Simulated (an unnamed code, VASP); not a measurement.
## MoS2 in two plane-wave programs

Aim: how closely do two programs agree when they are given the same cell, functional and k mesh? Of the first pair: The structure shown is the start of the unnamed-code relaxation below; VASP solves that cell, so the two are compared at the walk's first step.

Calculated with the unnamed code; plane waves, with VASP 6.6.1 beside it; PBE.

## Step 1: The starting structure

The cell holds 6 atoms: 4 S and 2 Mo. Its edges and angles: a = 3.169 Å, b = 3.169 Å, c = 25.292 Å, α = 90.0°, β = 90.0°, γ = 120.0°. It derives from MoS2. Vacuum lies along c.

As a file:

```cif
data_structure
_symmetry_space_group_name_H-M 'P 1'
_symmetry_Int_Tables_number 1
_cell_length_a 3.1690
_cell_length_b 3.1690
_cell_length_c 25.2923
_cell_angle_alpha 90.000
_cell_angle_beta 90.000
_cell_angle_gamma 120.000
_cell_volume 219.97
loop_
_atom_site_label
_atom_site_type_symbol
_atom_site_fract_x
_atom_site_fract_y
_atom_site_fract_z
_atom_site_occupancy
S1 S 0.33333 0.66667 0.68370 1
S2 S 0.33333 0.66667 0.55993 1
S3 S 0.66667 0.33333 0.44007 1
S4 S 0.66667 0.33333 0.31630 1
Mo5 Mo 0.66667 0.33333 0.62182 1
Mo6 Mo 0.33333 0.66667 0.37818 1
```

## Step 2: unnamed code: relaxation, PBE

The unnamed code runs on its default PAW (the set named soft_2) files.

The two programs are compared at the cell with which this relaxation starts, whose forces are those of its first step.

The input, input.yaml:

```yaml
crystal:
  lattice:
    - [3.169, 0.0, 0.0]
    - [-1.5845, 2.744434505, 0.0]
    - [0.0, 0.0, 25.292296]
  atoms:
    - { symbol: S, position: [0.333333333, 0.666666667, 0.683698151] }
    - { symbol: Mo, position: [0.666666667, 0.333333333, 0.62181575] }
    - { symbol: S, position: [0.333333333, 0.666666667, 0.559933349] }
    - { symbol: S, position: [0.666666667, 0.333333333, 0.440066651] }
    - { symbol: Mo, position: [0.333333333, 0.666666667, 0.37818425] }
    - { symbol: S, position: [0.666666667, 0.333333333, 0.316301849] }
kpoints:
  mp_grid: { grid: [12, 12, 1] }
scf:
  occupations: { method: fermi_dirac, width: 0.02 }
  n_extra_bands: 8
hamiltonian:
  xc: pbe
  pseudopotentials: { kind: paw }
output:
  forces: true
  write_potential: true
  volumetric_format: []
relax:
  f_tol: 0.01
  max_steps: 40
  cell: { fix: [c, alpha, beta] }
```

On the command line:

```bash
> dft run input.yaml --threads 4 --pin off --max-ram 8192MiB --backend cpu --events-out ev --progress --plain --runs-dir out
```

Numbers of over 12 decimals in the logs are rounded to 6 here.

The program printed:

```text
scf.n_extra_bands = 8 over 26 filled bands (N_el = 52.0): the run solves 34 bands
Engine: dft, x86_64-unknown-linux-gnu
Pseudopotentials: kind: paw
Pseudopotential: S, paw, valence charge 6, recommended cutoff 420 eV (normal), S.paw
Pseudopotential: Mo, paw, valence charge 14, recommended cutoff 420 eV (normal), Mo.paw
Functional definition: PBE
  parameter kappa = 0.804
  parameter beta = 0.066725
  exchange = pbe_x(kappa = kappa, mu = beta*pi^2/3)
  correlation = pbe_c(beta = beta)
Crystal: 6 atoms, lattice volume = 219.970 Å³
Basis set: ecut = 420 eV, 4297 PW (Γ), exchange–correlation on 48×48×360 points (8 copies of the dense FFT grid, shifted against one another)
Bands: 34, of which v1, the nominal top of the filled ones, is band 26 counted from 1 (25 counted from 0)
Symmetry: 12 space group operations
Space group: P-3m1 (ITA 164), of the structure as read, at distance tolerance 6.0e-5 Å
k-points: 19 of 144
Non-local potential: S, projectors of the file, l = 0: 2, l = 1: 2, l = 2: 2
Non-local potential: Mo, projectors of the file, l = 0: 3, l = 1: 2, l = 2: 2, l = 3: 1
PAW form: soft (Blöchl's): semilocal exchange-correlation on the pseudo side does not see the compensation charge
PAW one-centre angular grid: S, 110 points (default); XC on 64 Gauss nodes
PAW one-centre angular grid: Mo, 590 points (default); XC on 64 Gauss nodes
Initial density: superposition of atomic densities (neutral atoms: chi_scale 0, normalization atom), corrected by the library's trained network
Initial wavefunctions: pseudopotential atomic-orbital guess
Functional: x = pbe(κ = 0.804, μ = 0.219515), c = pbe(β = 0.066725)
SCF iter   1: F=—  HF=-13525.576317 eV  |F-HF|=—  |Δ(HF+E_count)|=         —  Δρ=4.10e-3  dr2=7.79e-2  ethr=1.77e-3  ⟨swp⟩=11.9  Hψ=3792  notcnv=0
preconditioner: auto → none  [insulator: Δε(μ)=1.235 eV  Ē_g=8.089 eV  σ=0.020 eV  W_gap=1.00  n_scr=16 (ndim 8)  ℏωp=15.0 eV  f_vac=0.502  D(μ)=0.00/eV (n_scr^D=0)  ε∞_Penn≈4.4]
SCF iter   2: F=—  HF=-13525.708332 eV  |F-HF|=—  |Δ(HF+E_count)|=   1.32e-1  Δρ=7.38e-3  dr2=1.46e0  ethr=1.50e-4  ⟨swp⟩=4.9  Hψ=1730  notcnv=0  defer=50
SCF iter   3: F=—  HF=-13525.581254 eV  |F-HF|=—  |Δ(HF+E_count)|=   1.27e-1  Δρ=1.86e-3  dr2=6.97e-3  ethr=1.50e-4  ⟨swp⟩=4.6  Hψ=1487  notcnv=0  defer=45
SCF iter   4: F=—  HF=-13525.587249 eV  |F-HF|=—  |Δ(HF+E_count)|=   5.99e-3  Δρ=1.76e-3  dr2=1.99e-2  ethr=1.34e-5  ⟨swp⟩=2.5  Hψ=1229  notcnv=0  defer=46
SCF iter   5: F=—  HF=-13525.584760 eV  |F-HF|=—  |Δ(HF+E_count)|=   2.49e-3  Δρ=2.64e-4  dr2=4.78e-4  ethr=1.34e-5  ⟨swp⟩=2.1  Hψ=965  notcnv=0  defer=45
SCF iter   6: F=—  HF=-13525.584707 eV  |F-HF|=—  |Δ(HF+E_count)|=   5.30e-5  Δρ=4.66e-5  dr2=6.33e-6  ethr=9.20e-7  ⟨swp⟩=2.0  Hψ=868  notcnv=0  defer=45
SCF iter   7: F=—  HF=-13525.584697 eV  |F-HF|=—  |Δ(HF+E_count)|=   9.60e-6  Δρ=1.25e-5  dr2=4.17e-7  ethr=1.22e-8  ⟨swp⟩=2.6  Hψ=1183  notcnv=0  defer=45
SCF iter   8: F=-13525.584698 eV  HF=-13525.584698 eV  |F-HF|=4.03e-8  |Δ(HF+E_count)|=   3.06e-7  Δρ=2.73e-6  dr2=2.59e-8  ethr=1.92e-10  ⟨swp⟩=11.1  Hψ=4876  notcnv=0
SCF 1 converged in 8 iterations: F = -13525.584698 eV  dr2 = 2.59e-8
  greatest PAW one-centre occupation: 0.998 electrons in one spin orbital (limit 2), on the Mo atom at site 4 (counted from 0), in its partial waves of l = 0
relax step   1: F+E_penalty+E_count = -13525.58469779 eV  Δ(F+E_penalty+E_count) = +0.000e0 eV  max|allowed force component| = 6.289e-2 eV/Å  Δτ_max = 0.0000 Å  P = +0.766 GPa  Ω = 219.970 Å³  fix = [c, alpha, beta]  reactions: c +0.665 GPa  (8 SCF iters, dr2 threshold 1.00e-7 eV, accepted)
[...]
relax step   9: F+E_penalty+E_count = -13525.63654762 eV  Δ(F+E_penalty+E_count) = -1.124e-5 eV  max|allowed force component| = 1.671e-4 eV/Å  Δτ_max = 0.0176 Å  P = +0.002 GPa  Ω = 222.167 Å³  energy of the carried Pulay correction = -1.203e-4 eV  fix = [c, alpha, beta]  reactions: c -0.000 GPa  (10 SCF iters, accepted)
[...]
relax step  10: F+E_penalty+E_count = -13525.63666456 eV  Δ(F+E_penalty+E_count) = -1.169e-4 eV  max|allowed force component| = 1.910e-4 eV/Å  Δτ_max = 0.0000 Å  P = +0.002 GPa  Ω = 222.167 Å³  fix = [c, alpha, beta]  reactions: c -0.000 GPa  stress off target by 2.45e-3 GPa on what of the cell is left free  SCF on the basis re-selected at this cell (its energy is not comparable with the rows above)  (7 SCF iters)
basis re-selected at this cell: Δ(F+E_penalty+E_count) = -1.169e-4 eV, ΔP = -0.000 GPa vs the last step (what re-selecting the basis moved, of the pressure what is left beyond the Pulay correction that the steps carried, after the strain that the cell walked since its last selection, with what the two solves' SCF thresholds leave and, on support functions, any second-order correction that the steps lacked; it is no m [...]
WARN: The input density's exchange-correlation potential varies sharply where the density is thin. Do not read a vacuum level from v_tot or v_xc, or from such a field of the output density. On a cell that repeats whose density bears no net charge and no dipole along the vacuum's axis use v_es (v_loc + v_h of the components); under efield.dipole_correction with no amplitude use v_es + v_field, which holds any external [...]
SCF converged after 7 iterations
Free energy (F): -13525.636665 eV
Harris-Foulkes:  -13525.636665 eV  (|F-HF|=1.08e-8)
Internal energy: -13525.636665 eV  (E = F + TS)
E sigma→0 (E₀):  -13525.636665 eV
Fermi energy:    2.734745 eV
--- Per-component energies (eV) ---
  E_band       = -746.375349
  E_kinetic    = 1309.796433
  E_local      = -31117.446679  (includes V_loc(G=0)·N_el)
  E_nonlocal   = 398.126470
  E_hartree    = 14889.195498
  E_xc         = -756.084799
  E_vxc        = -808.706839  (∫ρ·V_xc dr)
  E_paw        = -8802.941428  (= ΣΔE_a)
  E_vpaw       = -306.536153  (= ΣTr[D̂ρ^β])
  E_aug_tail   = 0.000087  (compensation charges beyond the density's cutoff)
  E_ewald      = 10553.717754
  E_smearing   = -0.000000  (= −TS)
  E_closure    = -0.000000  (closes the sum)
  Σ components = -13525.636665   (vs F -13525.636665, Δ=0.00e0)
--- Forces (eV/Å), atoms counted from 1 ---
  atom   1  S      0.00000000     0.00000000    -0.00013674
  atom   2  Mo     0.00000000     0.00000000     0.00002547
  atom   3  S     -0.00000000     0.00000000     0.00019102
  atom   4  S     -0.00000000    -0.00000000    -0.00019102
  atom   5  Mo    -0.00000000    -0.00000000    -0.00002547
  atom   6  S      0.00000000    -0.00000000     0.00013674
  max |Σ_I F_I| component: 6.94e-18 eV/Å
--- Stress (GPa, compression-positive) ---
        0.002453       0.000000       0.000000
        0.000000       0.002453       0.000000
        0.000000       0.000000      -0.000255
  P = ⅓ Tr σ = 0.0016 GPa (0.016 kbar)
--- Band table (eV; the first three rows and the last of 19) ---
  k-point 0: bands = [... 22 lower, 0.3583, 0.3583, 1.7755, 1.9761, 4.6152, 4.6152, 4.6162, 4.6162, ... 4 higher]
  k-point 1: bands = [... 22 lower, 0.6285, 0.7633, 1.7375, 1.9052, 4.4756, 4.4894, 4.5697, 4.6188, ... 4 higher]
  k-point 2: bands = [... 22 lower, 0.7153, 0.8552, 1.5383, 1.6233, 4.0936, 4.2258, 4.4071, 4.4760, ... 4 higher]
  k-point 18: bands = [... 22 lower, -0.2790, -0.2790, 1.8377, 1.8480, 3.5178, 3.5178, 4.8730, 4.9700, ... 4 higher]
--- Relaxed structure (9 steps of the walk, 9 accepted, 1 SCFs on fresh bases) ---
  F+E_penalty+E_count = -13525.63666456 eV   max|allowed force component| = 1.910e-4 eV/Å   (the final SCF, on the basis selected at the relaxed cell)
  cell:  # Å, volume = 222.1665 Å³
    - [3.184783, 0.0, 0]
    - [-1.592392, 2.758103, 0]
    - [0, 0, 25.292296]
  atoms:
    - { symbol: S, position: [0.333333, 0.666667, 0.707999] }
    - { symbol: Mo, position: [0.666667, 0.333333, 0.646216] }
    - { symbol: S, position: [0.333333, 0.666667, 0.584429] }
    - { symbol: S, position: [0.666667, 0.333333, 0.415571] }
    - { symbol: Mo, position: [0.333333, 0.666667, 0.353784] }
    - { symbol: S, position: [0.666667, 0.333333, 0.292001] }
```

The job ended after 47 s (4 threads of Intel Xeon at 2.50GHz (Skylake/Cascade Lake), shared host; peak memory 0.68 GiB).

In the SCF lines HF is the Harris–Foulkes energy and dr2 the Hartree energy of the density residual, in eV; the loop may stop once dr2 is under the threshold and the program's other checks hold. Hψ counts applications of the Hamiltonian.

## Step 3: VASP: single point, PBE, start cell, pair 1

The same cell, functional, mesh and smearing now go to VASP, with its own data sets.

Lines of VASP's logs that name or quote its potential files are left out.

The input, INCAR:

```
SYSTEM = MoS2
PREC = Accurate
ENCUT = 400
EDIFF = 1E-06
NELM = 120
ISMEAR = -1
SIGMA = 0.02
LREAL = .FALSE.
ALGO = Normal
GGA = PE
NBANDS = 32
LASPH = .TRUE.
LORBIT = 11
LWAVE = .FALSE.
LCHARG = .FALSE.
ISIF = 2
GGA_COMPAT = .FALSE.
EFERMI = MIDGAP
KPAR = 2
```

The input, POSCAR:

```
MoS2
1.0
    3.1690000000      0.0000000000      0.0000000000
   -1.5845000000      2.7444350000      0.0000000000
    0.0000000000      0.0000000000     25.2922960000
S Mo
4 2
Direct
    0.3333332726      0.6666665452      0.6836981506
    0.3333332726      0.6666665452      0.5599333489
    0.6666667274      0.3333334548      0.4400666511
    0.6666667274      0.3333334548      0.3163018494
    0.6666667274      0.3333334548      0.6218157497
    0.3333332726      0.6666665452      0.3781842503
```

The input, KPOINTS:

```
Automatic mesh
0
Gamma
12 12 1
0 0 0
```

Potentials, in the order of the species: S and Mo_sv (PBE family, release 64).

On the command line:

```bash
> mpirun -np 2 vasp_std
```

The program printed:

```text
[banner, memory and clock lines left out]
running    2 mpi-ranks, on    1 nodes
 distrk:  each k-point on    1 cores,    2 groups
 distr:  one band on    1 cores,    1 groups

 POSCAR found type information on POSCAR S Mo
 POSCAR found :  2 types and       6 ions
 LDA part: xc-table for (Slater+PW92), standard interpolation
 POSCAR, INCAR and KPOINTS ok, starting setup
 FFT: planning ... GRIDC
 FFT: planning ... GRID_SOFT
 FFT: planning ... GRID
 WAVECAR not read
 entering main loop
       N       E                     dE             d eps       ncg     rms          rms(c)
DAV:   1     0.377999979644E+03    0.37800E+03   -0.25442E+04  1552   0.114E+03
DAV:   2    -0.214957422879E+02   -0.39950E+03   -0.39208E+03  1592   0.309E+02
DAV:   3    -0.459170355810E+02   -0.24421E+02   -0.24174E+02  1544   0.706E+01
DAV:   4    -0.466128450987E+02   -0.69581E+00   -0.69360E+00  1600   0.119E+01
DAV:   5    -0.466310272648E+02   -0.18182E-01   -0.18171E-01  1512   0.191E+00    0.338E+01
DAV:   6    -0.444522089856E+02    0.21788E+01   -0.20521E+01  1320   0.246E+01    0.130E+01
DAV:   7    -0.440846419123E+02    0.36757E+00   -0.98786E+00  1376   0.165E+01    0.824E+00
DAV:   8    -0.436512475632E+02    0.43339E+00   -0.17379E+00  1576   0.746E+00    0.287E+00
DAV:   9    -0.436662533855E+02   -0.15006E-01   -0.17915E-01  1648   0.203E+00    0.148E+00
DAV:  10    -0.436519180744E+02    0.14335E-01   -0.81095E-02  1488   0.163E+00    0.342E-01
DAV:  11    -0.436515891489E+02    0.32893E-03   -0.35209E-03  1512   0.325E-01    0.220E-01
DAV:  12    -0.436511871506E+02    0.40200E-03   -0.74494E-04  1504   0.127E-01    0.987E-02
DAV:  13    -0.436510789417E+02    0.10821E-03   -0.45862E-04  1592   0.103E-01    0.260E-02
DAV:  14    -0.436511137190E+02   -0.34777E-04   -0.29467E-05  1368   0.259E-02    0.149E-02
DAV:  15    -0.436512038076E+02   -0.90089E-04   -0.57207E-05  1288   0.258E-02    0.105E-02
DAV:  16    -0.436512447308E+02   -0.40923E-04   -0.19049E-05  1312   0.167E-02    0.479E-03
DAV:  17    -0.436512929951E+02   -0.48264E-04   -0.65606E-06  1224   0.803E-03    0.651E-03
DAV:  18    -0.436513162476E+02   -0.23252E-04   -0.13650E-06  1024   0.573E-03    0.144E-03
DAV:  19    -0.436513290430E+02   -0.12795E-04   -0.46553E-06  1152   0.578E-03    0.341E-03
DAV:  20    -0.436513436135E+02   -0.14571E-04   -0.63428E-07   928   0.395E-03    0.110E-03
DAV:  21    -0.436513601258E+02   -0.16512E-04   -0.90284E-07  1008   0.257E-03    0.899E-04
DAV:  22    -0.436513673464E+02   -0.72206E-05   -0.34141E-07   960   0.143E-03    0.842E-04
DAV:  23    -0.436513703046E+02   -0.29582E-05   -0.14020E-07   904   0.831E-04    0.343E-04
DAV:  24    -0.436513711187E+02   -0.81411E-06   -0.44868E-08   792   0.543E-04
   1 F= -.43651371E+02 E0= -.43651371E+02  d E =-.105664E-14
```

[end of part 1 of 2]

[Lines on the potential files, build, host, timing and source positions are cut from VASP's logs without a mark.]

[Logs are printed without paths, hosts, clocks, repeated set-up lines and the standing remarks that a program may print on its own settings, such as how far it seeks lower states.]

[Hosts, paths, dates, database ids (printed as entryN), source tags and the programs' standing remarks are cut or masked in the printed files.]

[VASP runs that did not converge can be left out without a line of their own.]
